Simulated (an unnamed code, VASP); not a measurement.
# Keating's force field for silicon: shear constant, internal strain and zone-centre optical frequency from C₁₁ and C₁₂

Simulations of strained silicon devices often need the positions of far more atoms than an electronic-structure calculation can hold. Keating's force field supplies them with two constants, one for stretching bonds and one for bending them. If both are fitted to C₁₁ and C₁₂, the response to shear and the optical vibration are predictions, and they show whether the field can be trusted beyond its fit. The crystal is silicon in the diamond structure, and the elastic constants and lattice constant that enter are computed values.

| quantity | symbol | value | unit | origin |
| --- | --- | --- | --- | --- |
| elastic constant C₁₁, ions relaxed, 0 K | C_11 | 167.9 | GPa | computed [1] |
| elastic constant C₁₂, ions relaxed, 0 K | C_12 | 61.56 | GPa | computed [1] |
| cubic lattice constant | a | 5.4442 | Å | computed [1] |
| mass of Si | M_1 | 28.085 | u | tabulated atomic mass (natural abundance) |
| mass of Si | M_2 | 28.085 | u | tabulated atomic mass (natural abundance) |

[1] Computed: unnamed code, DFT r2SCAN, scalar-relativistic, plane waves, PAW.

Constants: c = 2.9979×10⁸ m/s; u = 1.6605×10⁻²⁷ kg.

## A student's solution, containing an error

From C₁₁ = (α + 3β)/a and C₁₂ = (α − β)/a it follows that

α = a(C₁₁ + 3C₁₂)/4 = 5.4442×10⁻¹⁰ m × (167.9 + 3 × 61.56)×10⁹ N/m² / 4 = 47.99 N/m

β = a(C₁₁ − C₁₂)/4 = 5.4442×10⁻¹⁰ m × (167.9 − 61.56)×10⁹ N/m² / 4 = 14.47 N/m

Under strains along the cube axes the sublattices stay in place. I let the atoms follow a shear in the same way. The energy density is then (α + β)γ²/(2a) for a shear angle γ, so

C₄₄ = (α + β)/a = (47.99 + 14.47) N/m / (5.4442×10⁻¹⁰ m) = 114.7 GPa

## A network without bending stiffness

*Tutor's comments.* The two force constants are right, but the shear constant is not. A limiting case exposes it. For β → 0 the student's formula leaves α/a, although a diamond network whose bonds turn freely has no shear modulus. The other shear stiffness, C₁₁ − C₁₂ = 4β/a, does vanish in this limit.

The missing piece is a displacement of one sublattice against the other. Symmetry forbids it for strains along the cube axes, but a shear drives it, and it lowers the energy.

## Bonds under strain

The starting point is

E = (3α/8d²) Σ_bonds [Δ(r·r)]² + (3β/8d²) Σ_pairs [Δ(r·r′)]²

with each bond, and each pair of bonds at an atom, counted once. Forces beyond these terms are neglected. With b = a/4, the four bonds of an atom are r_i = b s_i, where

s₁ = (1, 1, 1), s₂ = (1, −1, −1), s₃ = (−1, 1, −1), s₄ = (−1, −1, 1)

and d² = 3b². The primitive cell has volume a³/4, four bonds and twelve pairs, six at each atom. For a strain ε and a sublattice shift u, to first order (the harmonic approximation),

Δ(r_i·r_j) = 2b² s_i·ε·s_j + b u·(s_i + s_j)

Take strains e₁, e₂, e₃ along the cube axes first. The terms linear in u cancel in the sums, so u = 0. Every bond gives 2b²(e₁ + e₂ + e₃). The pairs give, up to sign, 2b²(e₁ − e₂ − e₃) and its two permutations, four times each. The prefactor 3/(8d²) = 1/(8b²) then leads to

E_cell = 2b² [α(e₁ + e₂ + e₃)² + β(3Σe_i² − 2Σ_{i<j} e_i e_j)]

Division by a³/4 turns 2b² into 1/(2a). Comparison with ½C₁₁Σe_i² + C₁₂Σ_{i<j} e_i e_j gives the two relations the student used.

## The shift that relaxes a shear

Now let ε_xy = ε_yx = γ/2, with a shift u along z. The four bonds give ±2b(u + bγ). Of the six pairs at an atom, only (1,4) and (2,3) change, by ±2b(u − bγ). Hence

E_cell = 2α(u + bγ)² + 2β(u − bγ)²

Setting the derivative with respect to u to zero gives

u = −ζaγ/4, with ζ = (α − β)/(α + β)

Inserting this shift leaves E_cell = 8b²γ²αβ/(α + β). Division by a³/4 and comparison with ½C₄₄γ² give

C₄₄ = 4αβ/[a(α + β)]

which vanishes with β, as it must. Eliminating α and β yields Keating's relation between the elastic constants alone:

2C₄₄(C₁₁ + C₁₂) = (C₁₁ − C₁₂)(C₁₁ + 3C₁₂)

## Shear constant and internal strain

The ratio of bending to stretching is

β/α = 14.47/47.99 = 0.302

a sign of strongly directional bonds. The internal-strain parameter is

ζ = (47.99 − 14.47)/(47.99 + 14.47) = 0.537

A value of one would keep all bond lengths fixed, and zero would leave the sublattices where the strain puts them. The model places silicon about halfway. The shear constant becomes

C₄₄ = 4 × 47.99 × 14.47 / (62.46 × 5.4442×10⁻¹⁰) N/m² = 81.69 GPa

The relaxation removes 33 GPa from the student's value.

## The sublattices in vibration

Without strain, the same energy is E_cell = 2(α + β)u². Setting it equal to ½μω²u² gives

μω² = 4(α + β)

The reduced mass is

μ = 28.085 × 28.085/(28.085 + 28.085) u = 14.04 u = 2.331×10⁻²⁶ kg

so that

ω² = 4 × 62.46 N/m / (2.331×10⁻²⁶ kg) = 1.072×10²⁸ s⁻²

With 2πc = 1.884×10¹¹ cm/s, the wavenumber is

ν̃₀ = √(1.072×10²⁸ s⁻²) / (1.884×10¹¹ cm/s) = 549.6 cm⁻¹

## Good shear, stiff vibration

| quantity | estimate | reference | unit | estimate less reference |
| --- | --- | --- | --- | --- |
| C₄₄, against the strained-cell calculation with relaxed ions | 81.69 | 81.38 (a) | GPa | +0.31 (+0.4 %) |
| optical frequency, against the computed transverse optical mode | 549.6 | 518.7 (b) | cm⁻¹ | +31 (+6.0 %) |
| C₄₄, against measurement (C44 at ambient conditions (fit of wavefront pattern)) | 81.69 | 79.5 (c) | GPa | +2.2 (+2.8 %) |

(a) Full calculation, as in [1].

(b) Full calculation: VASP 6.6.1, plane waves and PAW, Kohn-Sham DFT, r2SCAN.

(c) Measured: "Equation of State, Stability, Anisotropy and Nonlinear Elasticity of Diamond-Cubic (ZB) Silicon by Phonon Imaging at High Pressure" (2010, arXiv:1007.2730); 300 K; picosecond acoustics phonon imaging; undoped single-crystal [100] platelet, 42 um thick, Al coated; Fit of group-velocity curves to imaging pattern; fast transverse mode not detected; values printed as those used for the overlaid curves, close to literature ultrasonic v.

The shear constant agrees with the strained-cell calculation. The measured reference is less independent than it looks: its elastic constants are those used to draw curves over a phonon image, and they lie close to ultrasonic values from the literature. The fuller calculation itself stands 1.9 GPa above it, so most of the 2.2 GPa difference does not come from Keating's model. A difference of this size is usual for such a functional.

The optical frequency is 6.0 % too high, which means a restoring force about 12 % too stiff. Since μω² = 2a(C₁₁ + C₁₂) in this model, the elastic constants would have to be wrong by the same 12 %, well beyond their usual error of a few per cent. The two reference runs differ slightly in volume.

The runs behind the computed values (settings):

| task | program | k mesh | cutoff | occupations | volume an atom (Å³) |
| --- | --- | --- | --- | --- | --- |
| elastic | unnamed code | 10×10×10 | 500 eV | gaussian 0.02 eV | 20.170 |
| phonons | VASP | 10×10×10 | 450 eV | gaussian 0.03 eV | 20.120 |

The phonon run has the smaller volume, which normally raises this frequency, so equal volumes would widen the miss slightly. The runs also differ in their potentials, and the values given here do not show how much of the miss, if any, comes from that.

The likelier main cause is the short range of the model. A direct spring between atoms of the same sublattice stiffens the crystal against strain but costs nothing when the sublattices shift rigidly. A fit to C₁₁ and C₁₂ puts its stiffness into α + β and so makes the vibration too hard. The mechanism follows from the geometry; that it dominates in silicon is a conjecture.

This also changes how the close hit in C₄₄ should be read. In any harmonic model, the energy gained by relaxation grows with the square of the coupling between shear and shift, and is inversely proportional to the restoring force against the shift. The optical frequency tests only the restoring force. If that force is too stiff and C₄₄ still comes out right, the coupling or the shear constant before relaxation must be off as well, so the hit rests partly on compensating errors. Whether the 33 GPa relaxation is too large or too small cannot be told from this. The same holds for ζ, which depends on the coupling divided by the restoring force. The forces and shifts in the sheared cells of the elastic run would test both directly, and would also give an optical frequency with the same potentials as the elastic constants. They are left out here.

For small strains, then, the two-constant field is a good guide to the shear stiffness of silicon, but too stiff for its optical vibration. Its internal-strain parameter of 0.537 remains an untested prediction, since neither the shear constant nor the frequency checks it separately. It also misses the flattening of the transverse acoustic branch towards the zone boundary, and it does not apply to the metallic high-pressure phases, where the fourfold bonding is lost.

## Forces from displaced atoms

The next calculation would displace single atoms in a large supercell, with the potentials and volume of the elastic run, and take the force constants from the resulting forces out to distant neighbours. Compared with Keating's model, it would lower the optical frequency and also the transverse acoustic frequencies at the zone boundary. C₄₄ should hardly move, because the softer restoring force would come together with corrections to the other terms, which offset its effect.

Measured cost of this study's runs, whether or not they are used above (r2SCAN, Si, 2 atoms), on shared hosts:

| program | run | k-mesh | cutoff | hardware | runs | wall time |
| --- | --- | --- | --- | --- | --- | --- |
| unnamed code | cell relaxation | 10×10×10 | 500 eV | 4 threads of Intel Xeon at 2.50GHz (Skylake/Cascade Lake) | 2 | 14 to 15 s each |
| unnamed code | elastic constants | 10×10×10 | 500 eV | 4 threads of Intel Xeon at 2.50GHz (Skylake/Cascade Lake) | 1 | 66 s |
| unnamed code | cell relaxation | 6×6×6 | 500 eV | 4 threads of Intel Xeon at 2.50GHz (Skylake/Cascade Lake) | 1 | 12 s |
| VASP | cell relaxation | 10×10×10 | 450 eV | 8 MPI ranks of Intel Xeon 6975P-C (Granite Rapids) | 1 | not given |
| VASP | finite displacements | 10×10×10 | 450 eV | 8 MPI ranks of Intel Xeon 6975P-C (Granite Rapids) | 1 | not given |

[Starting structures of one or more of these runs were taken from the Crystallography Open Database.]
